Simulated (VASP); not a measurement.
# CrO2 under several levels and settings, part 3 of 6

Several runs on CrO2, each with its own level, job or cell. Left out of this account: 1 further run (vcrelax: it stopped with no message). The start is a cell from a database of measured crystal structures.

VASP 6.6.1, plane waves and PAW; the level of theory is named at each step.

Still holding for the runs below: The magnetic state follows from one typed start and may not be the lowest.

So far, pressure (GPa): step 2 (reference run, PBE) 2.97; step 3 (relaxing cell and atoms (TPSS, through ASE)) -0.0737.

## (4) Volume scan with PBE + D3 + U

This step: PBE with D3, DFT+U (Cr d 8 eV), spin-polarised from a ferromagnetic start; plane waves and PAW (Cr_pv, O) (VASP 6.6.1).

An equation of state needs energies on both sides of the minimum, all on one mesh and cutoff. A dispersion term adds the long-range attraction that semilocal functionals lack. D3 makes the C6 coefficients depend on coordination; zero damping switches the term off at short range. A Hubbard U penalises fractional filling of the localised shell, which semilocal functionals favour.

File INCAR:

```
SYSTEM = CrO2
PREC = Accurate
ENCUT = 520
EDIFF = 1E-06
NELM = 100
ISMEAR = -1
SIGMA = 0.05
LREAL = .FALSE.
ALGO = Normal
GGA = PE
IVDW = 11
NBANDS = 33
ISPIN = 2
MAGMOM = 3 3 0 0 0 0
LDAU = .TRUE.
LDAUTYPE = 4
LDAUL = 2 -1
LDAUU = 8 0
LDAUJ = 0.5 0
LDAUPRINT = 1
LASPH = .TRUE.
LMAXMIX = 4
LORBIT = 11
LWAVE = .FALSE.
LCHARG = .FALSE.
KPAR = 2
ISIF = 2
```

File POSCAR:

```
CrO2
1.0
    4.3307501866      0.0000000000      0.0000000000
    0.0000000000      4.3307501866      0.0000000000
    0.0000000000      0.0000000000      2.8574526791
Cr O
2 4
Direct
    0.5000000000      0.5000000000      0.5000000000
    0.0000000000      0.0000000000      0.0000000000
    0.8010000000      0.1990000000      0.5000000000
    0.6990000000      0.6990000000      0.0000000000
    0.1990000000      0.8010000000      0.5000000000
    0.3010000000      0.3010000000      0.0000000000
```

File KPOINTS:

```
Automatic mesh
0
Gamma
5 5 8
0 0 0
```

Potentials, in the order of the species: Cr_pv and O (PBE family, release 64).

The run is started by

```console
> mpirun -np 2 vasp_std
```

Output:

```text
[... set-up lines as in an earlier step ...]
 entering main loop
       N       E                     dE             d eps       ncg     rms          rms(c)
DAV:   1     0.621308201641E+03    0.62131E+03   -0.26744E+04  3960   0.167E+03
DAV:   2     0.285448719521E+01   -0.61845E+03   -0.56952E+03  4391   0.497E+02
DAV:   3    -0.487793522578E+02   -0.51634E+02   -0.50889E+02  4161   0.157E+02
DAV:   4    -0.498274485657E+02   -0.10481E+01   -0.10455E+01  4660   0.222E+01
DAV:   5    -0.498538060851E+02   -0.26358E-01   -0.26351E-01  5056   0.321E+00    0.462E+01
DAV:   6    -0.397323686102E+02    0.10121E+02   -0.87024E+01  4751   0.956E+01    0.313E+01
DAV:   7    -0.362387506855E+02    0.34936E+01   -0.32199E+01  4443   0.675E+01    0.184E+01
DAV:   8    -0.361747621977E+02    0.63988E-01   -0.24348E+00  4245   0.131E+01    0.851E+00
DAV:   9    -0.361218909202E+02    0.52871E-01   -0.15209E+00  4792   0.132E+01    0.354E+00
DAV:  10    -0.362343872315E+02   -0.11250E+00   -0.29862E-01  5035   0.401E+00    0.233E+00
DAV:  11    -0.363154151409E+02   -0.81028E-01   -0.95428E-02  5329   0.277E+00    0.162E+00
DAV:  12    -0.363606897012E+02   -0.45275E-01   -0.46591E-02  4770   0.134E+00    0.899E-01
DAV:  13    -0.363815349155E+02   -0.20845E-01   -0.29563E-02  4872   0.162E+00    0.453E-01
DAV:  14    -0.363882938227E+02   -0.67589E-02   -0.13285E-02  4707   0.777E-01    0.280E-01
DAV:  15    -0.363893436404E+02   -0.10498E-02   -0.19331E-03  4705   0.268E-01    0.201E-01
DAV:  16    -0.363894771191E+02   -0.13348E-03   -0.56653E-04  4811   0.195E-01    0.127E-01
DAV:  17    -0.363898567250E+02   -0.37961E-03   -0.36973E-04  5042   0.174E-01    0.844E-02
DAV:  18    -0.363899345909E+02   -0.77866E-04   -0.22432E-04  4655   0.101E-01    0.450E-02
DAV:  19    -0.363899415709E+02   -0.69800E-05   -0.44438E-05  4544   0.415E-02    0.199E-02
DAV:  20    -0.363899402872E+02    0.12837E-05   -0.12566E-05  4359   0.356E-02    0.700E-03
DAV:  21    -0.363899407895E+02   -0.50229E-06   -0.13008E-06  3260   0.842E-03
   1 F= -.37453709E+02 E0= -.37453706E+02  d E =-.472896E-05  mag=     4.0000
```

It took 1.9 min on 2 MPI ranks of AMD EPYC 7R43, shared host; peak memory 0.4 GiB; 3.8 min of CPU time.

Parts of OUTCAR (step 4):

```text
  LATTYP: Found a simple tetragonal cell.
 ALAT       =     4.3307501866
 C/A-ratio  =     0.6598054739

 Found     30 irreducible k-points:

   dimension x,y,z NGX =    32 NGY =   32 NGZ =   24
   dimension x,y,z NGXF=    64 NGYF=   64 NGZF=   48

   ENCUT  =  520.0 eV  38.22 Ry    6.18 a.u.   8.05  8.05  5.31*2*pi/ulx,y,z

   NELECT =      48.0000    total number of electrons

atom =   1  type =  1  l = 2

 onsite density matrix

spin component  1

  0.6629  0.0000 -0.2599  0.0000  0.0000
  0.0000  0.6830  0.0000 -0.2882  0.0000
 -0.2599  0.0000  0.7599  0.0000 -0.0000
  0.0000 -0.2882  0.0000  0.6830  0.0000
  0.0000  0.0000 -0.0000  0.0000  0.2323

spin component  2

  0.2893  0.0000  0.1315  0.0000 -0.0000
  0.0000  0.2158  0.0000  0.1245  0.0000
  0.1315  0.0000  0.1432  0.0000 -0.0000
  0.0000  0.1245  0.0000  0.2158  0.0000
 -0.0000  0.0000 -0.0000  0.0000  0.1280

 occupancies and eigenvectors

  o =  0.0658  v =  0.0000  0.0000  0.0000  0.0000  0.0000 -0.5072  0.0000  0.8618  0.0000 -0.0000      0.0000  0.0000  0.0000  0.0000  0.0000  0.0000  0.0000  0.0000  0.0000  0.0000
  o =  0.0913  v =  0.0000  0.0000  0.0000  0.0000  0.0000  0.0000  0.7071  0.0000 -0.7071 -0.0000      0.0000  0.0000  0.0000  0.0000  0.0000  0.0000  0.0000  0.0000  0.0000  0.0000
  o =  0.1280  v =  0.0000  0.0000  0.0000  0.0000  0.0000  0.0000 -0.0000 -0.0000  0.0000 -1.0000      0.0000  0.0000  0.0000  0.0000  0.0000  0.0000  0.0000  0.0000  0.0000  0.0000
  o =  0.2323  v =  0.0000 -0.0000  0.0000  0.0000  1.0000  0.0000  0.0000  0.0000  0.0000  0.0000      0.0000  0.0000  0.0000  0.0000  0.0000  0.0000  0.0000  0.0000  0.0000  0.0000
  o =  0.3402  v =  0.0000  0.0000  0.0000  0.0000  0.0000  0.0000  0.7071  0.0000  0.7071 -0.0000      0.0000  0.0000  0.0000  0.0000  0.0000  0.0000  0.0000  0.0000  0.0000  0.0000
  o =  0.3667  v =  0.0000  0.0000  0.0000  0.0000  0.0000 -0.8618  0.0000 -0.5072  0.0000  0.0000      0.0000  0.0000  0.0000  0.0000  0.0000  0.0000  0.0000  0.0000  0.0000  0.0000
  o =  0.3947  v =  0.0000 -0.7071  0.0000 -0.7071 -0.0000  0.0000  0.0000  0.0000  0.0000  0.0000      0.0000  0.0000  0.0000  0.0000  0.0000  0.0000  0.0000  0.0000  0.0000  0.0000
  o =  0.4471  v = -0.7693 -0.0000 -0.6389  0.0000  0.0000  0.0000  0.0000  0.0000  0.0000  0.0000      0.0000  0.0000  0.0000  0.0000  0.0000  0.0000  0.0000  0.0000  0.0000  0.0000
  o =  0.9712  v =  0.0000  0.7071  0.0000 -0.7071  0.0000  0.0000  0.0000  0.0000  0.0000  0.0000      0.0000  0.0000  0.0000  0.0000  0.0000  0.0000  0.0000  0.0000  0.0000  0.0000
  o =  0.9758  v = -0.6389  0.0000  0.7693  0.0000 -0.0000  0.0000  0.0000  0.0000  0.0000  0.0000      0.0000  0.0000  0.0000  0.0000  0.0000  0.0000  0.0000  0.0000  0.0000  0.0000

atom =   2  type =  1  l = 2

 onsite density matrix

spin component  1

  0.6629  0.0000  0.2599  0.0000  0.0000
  0.0000  0.6830  0.0000  0.2882  0.0000
  0.2599  0.0000  0.7599  0.0000 -0.0000
  0.0000  0.2882  0.0000  0.6830  0.0000
  0.0000  0.0000 -0.0000  0.0000  0.2323

spin component  2

  0.2893  0.0000 -0.1315  0.0000 -0.0000
  0.0000  0.2158  0.0000 -0.1245  0.0000
 -0.1315  0.0000  0.1432  0.0000  0.0000
  0.0000 -0.1245  0.0000  0.2158  0.0000
 -0.0000  0.0000  0.0000  0.0000  0.1280

 occupancies and eigenvectors

  o =  0.0658  v =  0.0000  0.0000  0.0000  0.0000  0.0000 -0.5072  0.0000 -0.8618  0.0000  0.0000      0.0000  0.0000  0.0000  0.0000  0.0000  0.0000  0.0000  0.0000  0.0000  0.0000
  o =  0.0913  v =  0.0000  0.0000  0.0000  0.0000  0.0000  0.0000 -0.7071  0.0000 -0.7071  0.0000      0.0000  0.0000  0.0000  0.0000  0.0000  0.0000  0.0000  0.0000  0.0000  0.0000
  o =  0.1280  v =  0.0000  0.0000  0.0000  0.0000  0.0000 -0.0000 -0.0000 -0.0000  0.0000 -1.0000      0.0000  0.0000  0.0000  0.0000  0.0000  0.0000  0.0000  0.0000  0.0000  0.0000
  o =  0.2323  v =  0.0000  0.0000 -0.0000 -0.0000 -1.0000  0.0000  0.0000  0.0000  0.0000  0.0000      0.0000  0.0000  0.0000  0.0000  0.0000  0.0000  0.0000  0.0000  0.0000  0.0000
  o =  0.3402  v =  0.0000  0.0000  0.0000  0.0000  0.0000  0.0000 -0.7071  0.0000  0.7071  0.0000      0.0000  0.0000  0.0000  0.0000  0.0000  0.0000  0.0000  0.0000  0.0000  0.0000
  o =  0.3667  v =  0.0000  0.0000  0.0000  0.0000  0.0000 -0.8618  0.0000  0.5072  0.0000  0.0000      0.0000  0.0000  0.0000  0.0000  0.0000  0.0000  0.0000  0.0000  0.0000  0.0000
  o =  0.3947  v = -0.0000  0.7071  0.0000 -0.7071  0.0000  0.0000  0.0000  0.0000  0.0000  0.0000      0.0000  0.0000  0.0000  0.0000  0.0000  0.0000  0.0000  0.0000  0.0000  0.0000
  o =  0.4471  v =  0.7693  0.0000 -0.6389 -0.0000  0.0000  0.0000  0.0000  0.0000  0.0000  0.0000      0.0000  0.0000  0.0000  0.0000  0.0000  0.0000  0.0000  0.0000  0.0000  0.0000
  o =  0.9712  v = -0.0000 -0.7071 -0.0000 -0.7071 -0.0000  0.0000  0.0000  0.0000  0.0000  0.0000      0.0000  0.0000  0.0000  0.0000  0.0000  0.0000  0.0000  0.0000  0.0000  0.0000
  o =  0.9758  v = -0.6389  0.0000 -0.7693  0.0000  0.0000  0.0000  0.0000  0.0000  0.0000  0.0000      0.0000  0.0000  0.0000  0.0000  0.0000  0.0000  0.0000  0.0000  0.0000  0.0000

 E-fermi :   6.3828

 spin component 1
 k-point     1 :       0.0000    0.0000    0.0000
  band No.  band energies     occupation
    ...
     22       3.2462      1.00000
     23       4.9619      1.00000
     24       5.3962      1.00000
     25       5.3962      1.00000
     26       5.9738      0.99972
     27       6.8307      0.00013
     28       7.6877      0.00000
     29       9.1637      0.00000
     30      10.7031      0.00000
     31      10.7031      0.00000
    ...

 k-point     2 :       0.2000    0.0000    0.0000
  band No.  band energies     occupation
    ...
     22       3.7649      1.00000
     23       4.6743      1.00000
     24       5.0146      1.00000
     25       5.0582      1.00000
     26       5.7813      0.99999
     27       7.2206      0.00000
     28       8.4149      0.00000
     29       8.9819      0.00000
     30      10.6191      0.00000
     31      10.6457      0.00000
    ...

 k-point     3 :       0.4000    0.0000    0.0000
  band No.  band energies     occupation
    ...
     22       3.7309      1.00000
     23       4.5549      1.00000
     24       4.8826      1.00000
     25       5.0216      1.00000
     26       5.2927      1.00000
     27       7.8465      0.00000
     28       8.4632      0.00000
     29       9.7152      0.00000
     30      10.5044      0.00000
     31      10.5320      0.00000
    ...

 k-point     4 :       0.2000    0.2000    0.0000
  band No.  band energies     occupation
    ...
     22       3.7607      1.00000
     23       4.2709      1.00000
     24       4.7254      1.00000
     25       5.0848      1.00000
     26       5.5841      1.00000
     27       7.5779      0.00000
     28       8.6889      0.00000
     29       8.8826      0.00000
     30      10.5181      0.00000
     31      10.6930      0.00000
    ...

 Edisp (eV)   -1.06377

  Total       8.95355     8.95355    12.31745    -0.00000     0.00000     0.00000
  in kB     267.67060   267.67060   368.23586    -0.00000     0.00000     0.00000
  external pressure =      301.19 kB  Pullay stress =        0.00 kB

  energy-cutoff  :      520.00
  volume of cell :       53.59
      direct lattice vectors                 reciprocal lattice vectors
     4.330750187  0.000000000  0.000000000     0.230906877  0.000000000  0.000000000
     0.000000000  4.330750187  0.000000000     0.000000000  0.230906877  0.000000000
     0.000000000  0.000000000  2.857452679     0.000000000  0.000000000  0.349962051

 POSITION                                       TOTAL-FORCE (eV/Angst)
 -----------------------------------------------------------------------------------
      2.16538      2.16538      1.42873         0.000000      0.000000     -0.000000
      0.00000      0.00000      0.00000         0.000000      0.000000     -0.000000
      3.46893      0.86182      1.42873        -0.277991      0.277991     -0.000000
      3.02719      3.02719      0.00000         0.277991      0.277991     -0.000000
      0.86182      3.46893      1.42873         0.277991     -0.277991      0.000000
      1.30356      1.30356      0.00000        -0.277991     -0.277991      0.000000
 -----------------------------------------------------------------------------------
    total drift:                                0.000000     -0.000000     -0.000000

  FREE ENERGIE OF THE ION-ELECTRON SYSTEM (eV)
  ---------------------------------------------------
  free  energy   TOTEN  =       -37.4537086617 eV

  energy  without entropy=      -37.4537039328  energy(sigma->0) =      -37.45370630

 total charge
# of ion       s       p       d       tot
------------------------------------------
    1        0.422   6.555   3.972  10.949
    2        0.422   6.555   3.972  10.949
    3        1.572   3.544   0.000   5.116
    4        1.572   3.544   0.000   5.116
    5        1.572   3.544   0.000   5.116
    6        1.572   3.544   0.000   5.116
--------------------------------------------------
tot          7.132  27.286   7.944  42.363

 magnetization (x)
# of ion       s       p       d       tot
------------------------------------------
    1        0.013   0.007   2.023   2.043
    2        0.013   0.007   2.023   2.043
    3       -0.001  -0.021   0.000  -0.022
    4       -0.001  -0.021   0.000  -0.022
    5       -0.001  -0.021   0.000  -0.022
    6       -0.001  -0.021   0.000  -0.022
--------------------------------------------------
tot          0.020  -0.070   4.046   3.995

[... 3 parts as in an earlier step ...]

[... 11 further parts left out ...]
```

The gap is read on the k-mesh alone, so it is an upper bound where the band edges lie off the mesh. Direct gaps are counted within one spin. The valence top and the conduction bottom belong to opposite spins. The scan keeps the cell's shape and the fractional positions fixed.

A gap read on the k-mesh alone can miss the band edges.

This step gave:

* SCF cycles: 21
* free energy (TOTEN): -37.45 eV
* Fermi energy: 6.383 eV
* pressure: 30.12 GPa
* metallic: no
* valence top at k: 0, 0, 0
* conduction bottom at k: 0, 0, 0.125
* least direct gap on the k-mesh, within one spin: 0.8569 eV
* gap on the k-mesh: 0.7764 eV

Spin moment in the PAW sphere by atom:

```csv
atom,spin moment in the PAW sphere (μB)
Cr1,2.04
Cr2,2.04
O3,-0.02
O4,-0.02
O5,-0.02
O6,-0.02
```

Force by atom:

```csv
atom,x (eV/Å),y (eV/Å),z (eV/Å),size
Cr1,0.000,0.000,0.000,0.000
Cr2,0.000,0.000,0.000,0.000
O3,-0.278,0.278,0.000,0.393
O4,0.278,0.278,0.000,0.393
O5,0.278,-0.278,0.000,0.393
O6,-0.278,-0.278,0.000,0.393
```

The pressure here is 30.12 GPa.

[end of part 3 of 6]

[Lines on the potential files, build, host, timing and source positions are cut from VASP's logs without a mark.]

[Logs are printed without paths, hosts, clocks, repeated set-up lines and the standing remarks that a program may print on its own settings, such as how far it seeks lower states.]

[Hosts, paths, dates, database ids (printed as entryN), source tags and the programs' standing remarks are cut or masked in the printed files.]

[A measured line is paired with the nearest computed mode of its activity, which favours agreement.]

[In band tables of VASP the shares of atoms and orbitals are scaled to a sum of 1 inside the atoms' spheres.]
